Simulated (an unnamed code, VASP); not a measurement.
# CsBr: VASP beside the unnamed code

Wanted: the spread between two codes on one cell, functional and k mesh. The cell is taken from a series of runs on this material, whose earlier steps may have relaxed, scaled, displaced or heated it; both programs get it as it stands.

Method: plane waves, with VASP 6.6.1 beside it; HSE06, in the unnamed code.

## (1) The starting structure

It takes space group Pm-3m (No. 221, cubic). The conventional cell has a = 4.286 Å, b = 4.286 Å, c = 4.286 Å, α = 90.00°, β = 90.00°, γ = 90.00°. Cs has 8 Br at 3.71 Å nearest. Nearest to Br lie 8 Cs at 3.71 Å. Farther neighbours and most contacts between anions are not listed.

Structure file:

```xyz
2
Lattice="4.2860 0.0000 0.0000 0.0000 4.2860 0.0000 0.0000 0.0000 4.2860" Properties=species:S:1:pos:R:3 pbc="T T T"
Cs    0.0000    0.0000    0.0000
Br    2.1430    2.1430    2.1430
```

## (2) VASP: single point, HSE06

With cell and atoms fixed, the geometry can't cause a difference; cores, projectors, grids and the points listed under the comparison can.

Lines of VASP's logs that name or quote its potential files are left out.

The run reads the wave functions of an earlier VASP run, which isn't shown here.

Input file INCAR:

```
SYSTEM = CsBr
PREC = Accurate
ENCUT = 400
EDIFF = 1E-06
NELM = 100
ISMEAR = 0
SIGMA = 0.02
LREAL = .FALSE.
ALGO = Normal
LHFCALC = .TRUE.
AEXX = 0.25
GGA = PE
HFSCREEN = 0.208
LASPH = .TRUE.
NBANDS = 14
PRECFOCK = Fast
LORBIT = 11
LWAVE = .FALSE.
LCHARG = .FALSE.
KPAR = 8
ISIF = 2
```

Input file POSCAR:

```
CsBr
1.0
    4.2860000000      0.0000000000      0.0000000000
    0.0000000000      4.2860000000      0.0000000000
    0.0000000000      0.0000000000      4.2860000000
Cs Br
1 1
Direct
    0.0000000000      0.0000000000      0.0000000000
    0.5000000000      0.5000000000      0.5000000000
```

Input file KPOINTS:

```
Automatic mesh
0
Gamma
4 4 4
0 0 0
```

The projector-augmented-wave data sets are Cs_sv and Br (PBE family, release 64).

Run with:

```sh
mpirun -np 8 vasp_std
```

Numbers of over 12 decimals in the logs are rounded to 6 here.

Log:

```text
[banner, memory and clock lines left out]
running    8 mpi-ranks, on    1 nodes
 distrk:  each k-point on    1 cores,    8 groups
 distr:  one band on    1 cores,    1 groups

 POSCAR found type information on POSCAR CsBr
 POSCAR found :  2 types and       2 ions
|                                                                             |
|           W    W    AA    RRRRR   N    N  II  N    N   GGGG   !!!           |
|           W    W   A  A   R    R  NN   N  II  NN   N  G    G  !!!           |
|           W    W  A    A  R    R  N N  N  II  N N  N  G       !!!           |
|           W WW W  AAAAAA  RRRRR   N  N N  II  N  N N  G  GGG   !            |
|           WW  WW  A    A  R   R   N   NN  II  N   NN  G    G                |
|           W    W  A    A  R    R  N    N  II  N    N   GGGG   !!!           |
|                                                                             |
|     For optimal performance we recommend to set                             |
|       NCORE = 2 up to number-of-cores-per-socket                            |
|     NCORE specifies how many cores store one orbital (NPAR=cpu/NCORE).      |
|     This setting can greatly improve the performance of VASP for DFT.       |
|     The default, NCORE=1 might be grossly inefficient on modern             |
|     multi-core architectures or massively parallel machines. Do your        |
|     Unfortunately you need to use the default for GW and RPA                |
|     calculations (for HF NCORE is supported but not extensively tested      |
|     yet).                                                                   |
|                                                                             |

 LDA part: xc-table for (Slater+PW92), standard interpolation
 found WAVECAR, reading the header
 POSCAR, INCAR and KPOINTS ok, starting setup
 FFT: planning ... GRIDC
 FFT: planning ... GRID_SOFT
 FFT: planning ... GRID
 reading WAVECAR
 the WAVECAR file was read successfully
 initial charge from wavefunction
 entering main loop
       N       E                     dE             d eps       ncg     rms          rms(c)
DAV:   1    -0.699036172005E+01   -0.69904E+01   -0.35002E-01   280   0.434E+00    0.109E+00
DAV:   2    -0.699196499744E+01   -0.16033E-02   -0.57117E-03   310   0.480E-01    0.694E-01
DAV:   3    -0.699120423489E+01    0.76076E-03   -0.58636E-04   316   0.169E-01    0.414E-01
DAV:   4    -0.699100118079E+01    0.20305E-03   -0.20584E-04   310   0.961E-02    0.245E-01
DAV:   5    -0.699094419497E+01    0.56986E-04   -0.39810E-05   322   0.465E-02    0.145E-01
DAV:   6    -0.699092539716E+01    0.18798E-04   -0.96129E-06   334   0.258E-02    0.848E-02
DAV:   7    -0.699092042562E+01    0.49715E-05   -0.30683E-06   340   0.157E-02    0.496E-02
DAV:   8    -0.699091969935E+01    0.72627E-06   -0.10036E-06   224   0.960E-03
   1 F= -.69909197E+01 E0= -.69909197E+01  d E =-.393311E-32
```

OUTCAR, selected parts (step 2):

```text
ion  position               nearest neighbor table
   1  0.000  0.000  0.000-
   2  0.500  0.500  0.500-

  LATTYP: Found a simple cubic cell.
 ALAT       =     4.2860000000

 Subroutine GETGRP returns: Found 48 space group operations
 (whereof 48 operations were pure point group operations)

The static configuration has the point symmetry O_h .

 Found     10 irreducible k-points:

   k-points           NKPTS =     10   k-points in BZ     NKDIM =     64   number of bands    NBANDS=     14

   dimension x,y,z NGX =    28 NGY =   28 NGZ =   28
   dimension x,y,z NGXF=    56 NGYF=   56 NGZF=   56

   ENCUT  =  400.0 eV  29.40 Ry    5.42 a.u.   6.99  6.99  6.99*2*pi/ulx,y,z

   NELECT =      16.0000    total number of electrons

 k-points in reciprocal lattice and weights: Automatic mesh
   0.00000000  0.00000000  0.00000000       0.016
   0.25000000  0.00000000  0.00000000       0.094
   0.50000000  0.00000000  0.00000000       0.047
   0.25000000  0.25000000  0.00000000       0.188
   0.50000000  0.25000000  0.00000000       0.188
   0.50000000  0.50000000  0.00000000       0.047
   0.25000000  0.25000000  0.25000000       0.125
   0.50000000  0.25000000  0.25000000       0.188
   0.50000000  0.50000000  0.25000000       0.094
   0.50000000  0.50000000  0.50000000       0.016

  exchange ACFDT corr.  =         0.00000000  see jH, gK, PRB 81, 115126

 average (electrostatic) potential at core
       1 -44.8760       2 -59.8375

 E-fermi :  -0.9776

 k-point     1 :       0.0000    0.0000    0.0000
  band No.  band energies     occupation
    ...
      4      -7.8184      2.00000
      5      -7.8184      2.00000
      6      -1.1415      2.00000
      7      -1.1415      2.00000
      8      -1.1415      2.00000
      9       4.5528      0.00000
     10       4.9175      0.00000
     11       4.9175      0.00000
     12       9.3951      0.00000
     13       9.3951      0.00000
    ...

 k-point     2 :       0.2500    0.0000    0.0000
  band No.  band energies     occupation
    ...
      4      -7.7598      2.00000
      5      -7.7598      2.00000
      6      -1.9186      2.00000
      7      -1.2487      2.00000
      8      -1.2487      2.00000
      9       5.3314      0.00000
     10       5.8850      0.00000
     11       6.2339      0.00000
     12       9.1404      0.00000
     13       9.1404      0.00000
    ...

 k-point     3 :       0.5000    0.0000    0.0000
  band No.  band energies     occupation
    ...
      4      -7.6991      2.00000
      5      -7.6991      2.00000
      6      -2.5326      2.00000
      7      -1.3605      2.00000
      8      -1.3605      2.00000
      9       6.0111      0.00000
     10       7.4484      0.00000
     11       7.8643      0.00000
     12       8.3820      0.00000
     13       9.1523      0.00000
    ...

  Total        0.3609118      0.3609118      0.3609118      0.0000000      0.0000000      0.0000000
  in kB        7.3443813      7.3443813      7.3443813      0.0000000      0.0000000      0.0000000
  external PRESSURE =       7.3443813 kB  Pullay stress =       0.0000000 kB

  energy-cutoff  :      400.00
  volume of cell :       78.73
      direct lattice vectors                 reciprocal lattice vectors
     4.286000000  0.000000000  0.000000000     0.233317779  0.000000000  0.000000000
     0.000000000  4.286000000  0.000000000     0.000000000  0.233317779  0.000000000
     0.000000000  0.000000000  4.286000000     0.000000000  0.000000000  0.233317779

 POSITION                                       TOTAL-FORCE (eV/Angst)
 -----------------------------------------------------------------------------------
      0.00000      0.00000      0.00000         0.000000      0.000000      0.000000
      2.14300      2.14300      2.14300         0.000000      0.000000      0.000000
 -----------------------------------------------------------------------------------
    total drift:                                0.000042      0.000044      0.000043

  FREE ENERGIE OF THE ION-ELECTRON SYSTEM (eV)
  ---------------------------------------------------
  free  energy   TOTEN  =        -6.9909196994 eV

  energy  without entropy=       -6.9909196994  energy(sigma->0) =       -6.99091970

 total charge
# of ion       s       p       d       tot
------------------------------------------
    1        2.147   4.741   0.026   6.914
    2        1.596   3.325   0.002   4.922
--------------------------------------------------
tot          3.743   8.066   0.028  11.837

[... 3 further parts left out ...]
```

The run ends at a pressure of 0.73 GPa.

## (3) the unnamed code: single point, HSE06

The unnamed code runs on its default PAW (the set named soft_2) files.

The same cell, functional, mesh and smearing now go to the unnamed code, which takes its cutoff from its data sets.

Input file input.yaml:

```yaml
crystal:
  lattice:
    - [4.286, 0.0, 0.0]
    - [0.0, 4.286, 0.0]
    - [0.0, 0.0, 4.286]
  atoms:
    - { symbol: Cs, position: [0.0, 0.0, 0.0] }
    - { symbol: Br, position: [0.5, 0.5, 0.5] }
kpoints:
  mp_grid: { grid: [4, 4, 4] }
  band_path:
    path: [[0.0, 0.0, 0.0], [0.0, 0.5, 0.0], [0.5, 0.5, 0.0], [0.5, 0.5, 0.5]]
    npoints: 1
hamiltonian:
  xc: hse06
scf:
  occupations: { method: gaussian, width: 0.02 }
  n_extra_bands: 5
output:
  eigenvalues: true
  populations: true
```

Run with:

```sh
dft run input.yaml --threads 8 --pin off --max-ram 16384MiB --backend cpu --events-out ev --progress --plain --runs-dir out
```

Log:

```text
scf.n_extra_bands = 5 over 8 filled bands (N_el = 16.0): the run solves 13 bands
Engine: dft, aarch64-unknown-linux-gnu
Pseudopotentials: kind: paw
Pseudopotential: Cs, paw, valence charge 9, recommended cutoff 420 eV (normal), Cs.paw
Pseudopotential: Br, paw, valence charge 7, recommended cutoff 420 eV (normal), Br.paw
Functional definition: HSE06
  parameter a = 0.25
  parameter omega = 0.11/bohr
  exchange = pbe_x - a*pbe_x_sr(omega) + a*exact_x_sr(omega)
  correlation = pbe_c
Crystal: 2 atoms, lattice volume = 78.733 Å³
Basis set: ecut = 420 eV, 1551 PW (Γ)
Bands: 13, of which v1, the nominal top of the filled ones, is band 8 counted from 1 (7 counted from 0)
Symmetry: 48 space group operations
Space group: Pm-3m (ITA 221), of the structure as read, at distance tolerance 4.3e-5 Å
k-points: 10 of 64
Non-local potential: Cs, projectors of the file, l = 0: 3, l = 1: 2, l = 2: 2, l = 3: 2
Non-local potential: Br, projectors of the file, l = 0: 2, l = 1: 2, l = 2: 2
PAW form: soft (Blöchl's): semilocal exchange-correlation on the pseudo side does not see the compensation charge
PAW frozen core: Cs, regenerated for the run's functional, and the local potential with it (the file was generated under x = pbe(κ = 0.804, μ = 0.219515), c = pbe(β = 0.066725))
PAW frozen core: Br, regenerated for the run's functional, and the local potential with it (the file was generated under x = pbe(κ = 0.804, μ = 0.219515), c = pbe(β = 0.066725))
PAW one-centre angular grid: Cs, 194 points (default); XC on 96 Gauss nodes
PAW one-centre angular grid: Br, 110 points (default); XC on 64 Gauss nodes
Initial density: superposition of atomic densities (neutral atoms: chi_scale 0, normalization atom), corrected by the library's trained network
Initial wavefunctions: pseudopotential atomic-orbital guess
Functional: x = pbe(κ = 0.804, μ = 0.219515), c = pbe(β = 0.066725), warm-up for x = pbe(κ = 0.804, μ = 0.219515) + 0.25 (exact − pbe) at short range (hse, ω = 0.207870 Å⁻¹), c = pbe(β = 0.066725); HSE06 as pw.x's `hse` composes it (authors' and Libxc's form: `xc: wpbeh`)
SCF iter   1: F=—  HF=-8457.459756 eV  |F-HF|=—  |Δ(HF+E_count)|=         —  Δρ=1.13e-3  dr2=1.63e-3  ethr=1.77e-3  ⟨swp⟩=2.4  Hψ=1021  notcnv=0
preconditioner: auto → none  [insulator: Δε(μ)=4.508 eV  Ē_g=12.087 eV  σ=0.020 eV  W_gap=1.00  n_scr=18 (ndim 8)  ℏωp=15.7 eV  f_vac=0.000  D(μ)=0.00/eV (n_scr^D=0)]
iter 2 solved again at ethr=2.24e-7 eV; its pass at ethr=1.02e-5 eV (dr2=3.59e-5 eV) is discarded
SCF iter   2: F=-8457.459527 eV  HF=-8457.459467 eV  |F-HF|=6.01e-5  |Δ(HF+E_count)|=   2.89e-4  Δρ=1.94e-4  dr2=3.43e-5  ethr=2.24e-7  ⟨swp⟩=4.1  Hψ=713  notcnv=0  defer=1
SCF 1 stopped early in 2 iterations: F = -8457.459527 eV  dr2 = 3.43e-5
  greatest PAW one-centre occupation: 0.925 electrons in one spin orbital (limit 2), on the Cs atom at site 0 (counted from 0), in its partial waves of l = 0
Initial density: handed on by an earlier stage of this run
Initial wavefunctions: those handed on with the density
Functional: x = pbe(κ = 0.804, μ = 0.219515) + 0.25 (exact − pbe) at short range (hse, ω = 0.207870 Å⁻¹), c = pbe(β = 0.066725); HSE06 as pw.x's `hse` composes it (authors' and Libxc's form: `xc: wpbeh`)
Exchange kernel: α = 0.2500, screened, ω = 0.2079 Å⁻¹, Wigner–Seitz truncation, v(0) = 1039.9337 eV·Å³, q-mesh 4×4×4, nearest image of the exchange supercell L = 17.14 Å, pair-density grid 18×18×18, without the augmentation charges, whose exchange is taken in its separable form by FFT convolution over the k-point mesh (sized by the pseudopotential files, 30×30×30 at the most), smooth part of the exact exchange by density-matrix convolution
Frozen-core exchange: fock
SCF iter   1: F=—  HF=-8464.451375 eV  |F-HF|=—  |Δ(HF+E_count)|=         —  Δρ=2.62e-3  dr2=5.71e-3  ethr=2.14e-6  ⟨swp⟩=9.0  Hψ=729  notcnv=0
preconditioner: auto → none  [insulator: Δε(μ)=5.740 eV  Ē_g=13.676 eV  σ=0.020 eV  W_gap=1.00  n_scr=18 (ndim 8)  ℏωp=15.7 eV  f_vac=0.000  D(μ)=0.00/eV (n_scr^D=0)]
SCF iter   2: F=—  HF=-8464.449406 eV  |F-HF|=—  |Δ(HF+E_count)|=   1.97e-3  Δρ=1.14e-3  dr2=7.06e-4  ethr=2.14e-6  ⟨swp⟩=4.0  Hψ=417  notcnv=0
SCF iter   3: F=—  HF=-8464.450864 eV  |F-HF|=—  |Δ(HF+E_count)|=   1.46e-3  Δρ=4.51e-4  dr2=1.57e-4  ethr=2.14e-6  ⟨swp⟩=3.2  Hψ=285  notcnv=0  defer=1
SCF iter   4: F=—  HF=-8464.450819 eV  |F-HF|=—  |Δ(HF+E_count)|=   4.43e-5  Δρ=8.20e-5  dr2=6.34e-6  ethr=9.38e-7  ⟨swp⟩=2.6  Hψ=223  notcnv=0
SCF iter   5: F=-8464.450832 eV  HF=-8464.450832 eV  |F-HF|=1.96e-7  |Δ(HF+E_count)|=   1.28e-5  Δρ=2.15e-5  dr2=6.64e-7  ethr=3.06e-8  ⟨swp⟩=3.9  Hψ=305  notcnv=0
SCF 2 stopped early in 5 iterations: F = -8464.450832 eV  dr2 = 6.64e-7
  greatest PAW one-centre occupation: 0.929 electrons in one spin orbital (limit 2), on the Cs atom at site 0 (counted from 0), in its partial waves of l = 0
hybrid outer 1: dexx = +2.192e-3 eV, tail = 9.29e-6 eV
Exchange kernel: α = 0.2500, screened, ω = 0.2079 Å⁻¹, Wigner–Seitz truncation, v(0) = 1039.9337 eV·Å³, q-mesh 4×4×4, nearest image of the exchange supercell L = 17.14 Å, pair-density grid 18×18×18, without the augmentation charges, whose exchange is taken in its separable form by FFT convolution over the k-point mesh (sized by the pseudopotential files, 30×30×30 at the most), smooth part of the exact exchange by density-matrix convolution
Frozen-core exchange: fock
SCF iter   1: F=—  HF=-8464.451126 eV  |F-HF|=—  |Δ(HF+E_count)|=         —  Δρ=2.33e-5  dr2=1.66e-7  ethr=2.90e-7  ⟨swp⟩=4.9  Hψ=392  notcnv=0
preconditioner: auto → none  [insulator: Δε(μ)=5.706 eV  Ē_g=13.665 eV  σ=0.020 eV  W_gap=1.00  n_scr=18 (ndim 8)  ℏωp=15.7 eV  f_vac=0.000  D(μ)=0.00/eV (n_scr^D=0)]
SCF iter   2: F=-8464.451126 eV  HF=-8464.451126 eV  |F-HF|=9.59e-9  |Δ(HF+E_count)|=   5.26e-8  Δρ=1.10e-5  dr2=3.80e-8  ethr=7.85e-10  ⟨swp⟩=4.0  Hψ=312  notcnv=0
SCF 3 converged in 2 iterations: F = -8464.451126 eV  dr2 = 3.80e-8
hybrid outer 2: dexx = +1.477e-7 eV, tail = 8.65e-8 eV, Δε = 1.19e-3 eV (about 1.06e-4 eV left of the loop's levels)
NSCF: frozen V_eff on 4 k-points
hybrid SCF converged: 2 outer / 7 inner (+2 warm-up), last move |dexx| = 1.48e-7 eV, tail = 8.65e-8 eV
Stability not checked: this state was not tested for a lower state beside it, because the functional holds exact exchange (a hybrid, or Hartree-Fock), whose exchange loop this test does not read (fock_operator; see scf.lower_state_search)
Free energy (F): -8464.451126 eV
Frozen-core exchange: fock
Harris-Foulkes:  -8464.451126 eV  (|F-HF|=9.59e-9)
Internal energy: -8464.451126 eV  (E = F + TS)
E sigma→0 (E₀):  -8464.451126 eV
Fermi energy:    5.122757 eV
--- Per-component energies (eV) ---
  E_band       = -76.892694
  E_kinetic    = 276.708035
  E_local      = -413.054938  (includes V_loc(G=0)·N_el)
  E_nonlocal   = 100.085317
  E_hartree    = 121.861850
  E_xc         = -349.186229
  E_vxc        = -186.117127  (∫ρ·V_xc dr)
  E_exx        = -29.511733  (= α·E_x^exact, valence–valence)
  E_paw        = -7381.484893  (= ΣΔE_a)
  E_vpaw       = -39.215432  (= ΣTr[D̂ρ^β])
  E_aug_tail   = -0.000001  (compensation charges beyond the density's cutoff)
  E_ewald      = -789.347517
  E_core_change = -0.521018  (= ΣΔE_core)
  E_smearing   = -0.000000  (= −TS)
  E_closure    = -0.000000  (closes the sum)
  Σ components = -8464.451126   (vs F -8464.451126, Δ=0.00e0)
--- Band table (eV; the first three rows and the last of 10) ---
  k-point 0: bands = [... 4 lower, -4.3936, 2.2697, 2.2697, 2.2697, 7.9758, 8.3275, 8.3275, 12.8022, ... 1 higher]
  k-point 1: bands = [... 4 lower, -4.3345, 1.4936, 2.1640, 2.1640, 8.7367, 9.3075, 9.6338, 12.5252, ... 1 higher]
  k-point 2: bands = [... 4 lower, -4.2733, 0.8800, 2.0535, 2.0535, 9.4195, 10.8608, 11.2880, 11.6302, ... 1 higher]
  k-point 9: bands = [... 4 lower, -4.8111, 1.0249, 1.0249, 1.0249, 11.9569, 11.9569, 11.9569, 12.6822, ... 1 higher]
--- Löwdin populations: 2 sites ---
  site symbol       q [e]
     0     Cs      8.2410
     1     Br      7.6909
  spilling = 0.004258 (of n_electrons = 16.000000)
```

It took 7.9 s on 8 threads of Arm Neoverse V1, shared host; peak memory 1.3 GiB.

## (4) Comparison

Known differences besides the potentials themselves: exact exchange at q = 0 is treated differently, which shows on coarse meshes; VASP keeps PBE cores, the unnamed code makes them for the functional; the cutoff is 420 eV in the unnamed code and 400 eV in VASP; VASP takes a coarser grid for exact exchange (PRECFOCK = Fast). Total energies have different zeros and are not compared.

Both answers:

```csv
quantity,unnamed code,VASP,difference
gap on the k mesh (eV),5.706,5.694,+0.012
```

A gap on the mesh is an upper bound, since the band edges may lie between its points.

## (5) Outcome

| Item | Value |
| --- | --- |
| difference in gap on the k mesh (single point, HSE06) | 0.012 eV |

The difference in gap on the k mesh is 0.012 eV (single point, HSE06), within the 0.08 eV picked in this series as the mark of a large difference. Such differences can come from data sets, numerical settings and the points named under the comparisons, not from the functional's error against experiment.

[Lines on the potential files, build, host, timing and source positions are cut from VASP's logs without a mark.]

[Logs are printed without paths, hosts, clocks, repeated set-up lines and the standing remarks that a program may print on its own settings, such as how far it seeks lower states.]

[Hosts, paths, dates, database ids (printed as entryN), source tags and the programs' standing remarks are cut or masked in the printed files.]

[VASP runs that did not converge can be left out without a line of their own.]
